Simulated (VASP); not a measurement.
# Pt2W (Immm) in VASP: settings compared, part 2 of 2

VASP 6.6.1. Earlier steps stand in the parts before.

**5. Single point, PBEsol**

This run uses another cell than the first one, of 14.97 Å³/atom.

Input file INCAR:

```
PREC     = Accurate       # precision mode
ENCUT    = 520            # plane-wave cutoff, eV
EDIFF    = 1E-6           # SCF threshold, eV
ISMEAR   = -1             # smearing method
SIGMA    = 0.05           # smearing width, eV
LREAL    = False          # projectors in reciprocal space
LASPH    = True           # aspherical terms in the spheres
NELM     = 80             # most SCF steps
ALGO     = Fast           # electronic algorithm
ISIF     = 2              # what is computed and relaxed
LWAVE    = False          # write WAVECAR
LCHARG   = False          # write CHGCAR
GGA      = PS             # functional
NBANDS   = 24             # bands
```

Input file KPOINTS:

```
regular mesh
0
Gamma
  12 12 12
```

Input file POSCAR:

```
Pt2W
1.0
   -1.3826429487      1.9647905842      4.1324404110
    1.3826429487     -1.9647905842      4.1324404110
    1.3826429487      1.9647905842     -4.1324404110
Pt W
2 1
Direct
    0.3366929370      0.3366929370      0.0000000000
    0.6633070630      0.6633070630      0.0000000000
    0.0000000000      0.0000000000      0.0000000000
```

The run is started by

```bash
> cat potpaw_PBE.64/Pt/POTCAR potpaw_PBE.64/W_sv/POTCAR > POTCAR
> mpirun -np 1 vasp_std > vasp.out
```

It took 16 min on 1 thread of Oxide Virtual Turin-like, shared host; peak memory 0.4 GiB.

The run converged. Its results:

* Free energy: -28.8608 eV
* Pressure: 0.1 GPa
* Largest force: 0.013 eV/Å
* Band gap on the k mesh: zero (bands 17 and 18 overlap by 2.30 eV)

Forces in eV/Å, atoms in the order of the input:
```
Pt   0.000  0.000 -0.013
Pt   0.000  0.000  0.013
W    0.000  0.000  0.000
```

Levels at points of the mesh, in eV from the Fermi level:
```tsv
k point	band 15	band 16	band 17	band 18	band 19	band 20
(0.00, 0.00, 0.00)	-2.27	-2.18	-1.34	-0.78	1.44	2.58
(0.50, 0.00, 0.00)	-2.29	-1.69	-1.12	-0.68	0.91	1.66
(0.00, 0.50, 0.00)	0.14	0.43	0.81	1.52	1.70	1.85
(0.50, 0.50, 0.00)	-0.71	-0.68	-0.46	0.63	1.28	3.19
(0.50, 0.50, 0.50)	-2.06	-1.91	-1.01	1.56	1.86	1.90
```

Caveat: the PAW data sets were made with another functional, which shifts forces and pressure a little; spin-orbit coupling is left out, which moves the levels of the heavy elements.

**6. Relaxation of cell and atoms, PBEsol, target pressure 2 GPa, at which the enthalpy is minimised**

This run uses another cell than the first one, of 15.22 Å³/atom.

Input file INCAR:

```
PREC     = Accurate       # precision mode
ENCUT    = 600            # plane-wave cutoff, eV
EDIFF    = 1E-6           # SCF threshold, eV
ISMEAR   = -1             # smearing method
SIGMA    = 0.05           # smearing width, eV
LREAL    = F              # projectors in reciprocal space
LASPH    = T              # aspherical terms in the spheres
NELM     = 100            # most SCF steps
ALGO     = Fast           # electronic algorithm
ISIF     = 3              # what is computed and relaxed
LWAVE    = F              # write WAVECAR
LCHARG   = F              # write CHGCAR
GGA      = PS             # functional
IBRION   = 2              # ionic algorithm
NSW      = 60             # ionic steps
EDIFFG   = -0.01          # ionic threshold
PSTRESS  = 20.0
```

KPOINTS is that of step 5.

Input file POSCAR:

```
Pt2W
1.0
   -1.3863662500      1.9822029900      4.1532628050
    1.3863662500     -1.9822029900      4.1532628050
    1.3863662500      1.9822029900     -4.1532628050
Pt W
2 1
Direct
    0.3367753000      0.3367753000      0.0000000000
    0.6632247000      0.6632247000      0.0000000000
    0.0000000000      0.0000000000      0.0000000000
```

Potentials or basis: VASP PAW PBE potentials, release 64 (Pt, W_sv).

The run is started by

```bash
> cat potpaw_PBE.64/Pt/POTCAR potpaw_PBE.64/W_sv/POTCAR > POTCAR
> mpirun -np 1 vasp_std > vasp.out
```

It took 78 min on 1 thread of Oxide Virtual Turin-like, shared host; peak memory 0.48 GiB.

The run converged. Its results:

| Quantity | Value |
| --- | --- |
| Free energy | -28.8593 eV |
| Relaxed volume | 14.88 Å³/atom |
| Relaxed cell | a = 4.770 Å, b = 4.770 Å, c = 4.770 Å, α = 146.37°, β = 131.43°, γ = 60.37° |
| Space group after relaxing (to 0.1 Å) | Immm (No. 71) |
| Energy change on relaxing (the run minimises the enthalpy) | -3.6 meV/atom |
| Ionic steps | 9 |
| Pressure after relaxing | 2.0 GPa |
| Largest force after relaxing | 0.004 eV/Å |
| Band gap on the k mesh | zero (bands 17 and 18 overlap by 2.32 eV) |

Forces in eV/Å, atoms in the order of the input:
```
Pt   0.000  0.000  0.004
Pt   0.000  0.000 -0.004
W    0.000  0.000  0.000
```

The path:
| step | energy change (eV) | largest force (eV/Å) | pressure (GPa) | volume (Å³) |
| --- | --- | --- | --- | --- |
| 1 | 0.0000 | 0.0033 | -5.08 | 45.65 |
| 2 | 0.3295 | 0.2701 | 33.25 | 41.35 |
| 3 | -0.0107 | 0.0502 | 1.87 | 44.68 |
| 4 | -0.0105 | 0.0513 | 1.93 | 44.66 |
| 5 | -0.0100 | 0.0533 | 2.24 | 44.62 |
| 6 | -0.0104 | 0.0102 | 2.22 | 44.62 |
| 7 | -0.0104 | 0.0023 | 2.22 | 44.62 |
| 8 | -0.0116 | 0.0061 | 1.41 | 44.73 |
| 9 | -0.0108 | 0.0043 | 1.99 | 44.65 |

Final structure:
```
CELL_PARAMETERS angstrom
-1.37986 1.96186 4.12362
1.37986 -1.96186 4.12362
1.37986 1.96186 -4.12362
ATOMIC_POSITIONS crystal
Pt 0.33654 0.33654 0.00000
Pt 0.66346 0.66346 0.00000
W 0.00000 0.00000 0.00000
```

Levels at points of the mesh, in eV from the Fermi level:
| k point | band 13 | band 14 | band 15 | band 16 | band 17 | band 18 | band 19 | band 20 | band 21 |
| --- | --- | --- | --- | --- | --- | --- | --- | --- | --- |
| (0.00, 0.00, 0.00) | -3.20 | -2.59 | -2.28 | -2.20 | -1.34 | -0.79 | 1.45 | 2.60 | 3.99 |
| (0.50, 0.00, 0.00) | -3.26 | -2.41 | -2.30 | -1.70 | -1.13 | -0.69 | 0.91 | 1.68 | 2.28 |
| (0.00, 0.50, 0.00) | -2.15 | -1.71 | 0.14 | 0.44 | 0.81 | 1.53 | 1.72 | 1.86 | 2.49 |
| (0.50, 0.50, 0.00) | -2.84 | -2.77 | -0.73 | -0.68 | -0.47 | 0.64 | 1.29 | 3.21 | 4.94 |
| (0.50, 0.50, 0.50) | -3.22 | -2.31 | -2.08 | -1.93 | -1.01 | 1.56 | 1.88 | 1.93 | 2.40 |

Caveat: the cell is relaxed towards a set pressure, so the run minimises the enthalpy, not the energy; the PAW data sets were made with another functional, which shifts forces and pressure a little; spin-orbit coupling is left out, which moves the levels of the heavy elements.

**7. The runs side by side**

| task | level | potentials or basis | cell | cutoff (eV) | gap on the mesh (eV) | pressure (GPa) | largest force (eV/Å) |
| --- | --- | --- | --- | --- | --- | --- | --- |
| single point | LDA | VASP PAW LDA potentials, release 64 (Pt_sv_GW, W_sv) | a = 4.708 Å, angles 146.5, 131.3, 60.4°, 3 atoms, atomic positions A | 570 | none | 10.9 | 0.13 |
| single point | r2SCAN | VASP PAW PBE potentials, release 64 (Pt, W_sv) | a = 4.806 Å, angles 146.5, 131.3, 60.4°, 3 atoms, atomic positions A | 520 | none | 0.1 | 0.01 |
| single point | r2SCAN | VASP PAW PBE potentials, release 64 (Pt, W_sv) | a = 4.838 Å, angles 146.5, 131.3, 60.4°, 3 atoms, atomic positions A | 520 | none | -5.9 | 0.04 |
| single point | PBEsol | VASP PAW PBE potentials, release 64 (Pt, W_sv) | a = 4.780 Å, angles 146.4, 131.5, 60.3°, 3 atoms, atomic positions B | 520 | none | 0.1 | 0.01 |
| relaxation of cell and atoms | PBEsol | VASP PAW PBE potentials, release 64 (Pt, W_sv) | relaxed to 2 GPa from a = 4.806 Å, angles 146.5, 131.3, 60.4°, 3 atoms, atomic positions A | 600 | none | 2.0 | - |

Alike in all rows: no spin polarisation; k mesh 12 × 12 × 12; smearing fermi-dirac 0.05 eV.

Caveats: spin-orbit coupling is left out, which moves the levels of the heavy elements; the PAW data sets were made with another functional, which shifts forces and pressure a little (at least some runs); the cell stands under pressure (at least some runs); the cell stands under tension (at least some runs); the cell is relaxed towards a set pressure, so the run minimises the enthalpy, not the energy (at least some runs).

Absolute energies hang on the potentials; compare differences alone.
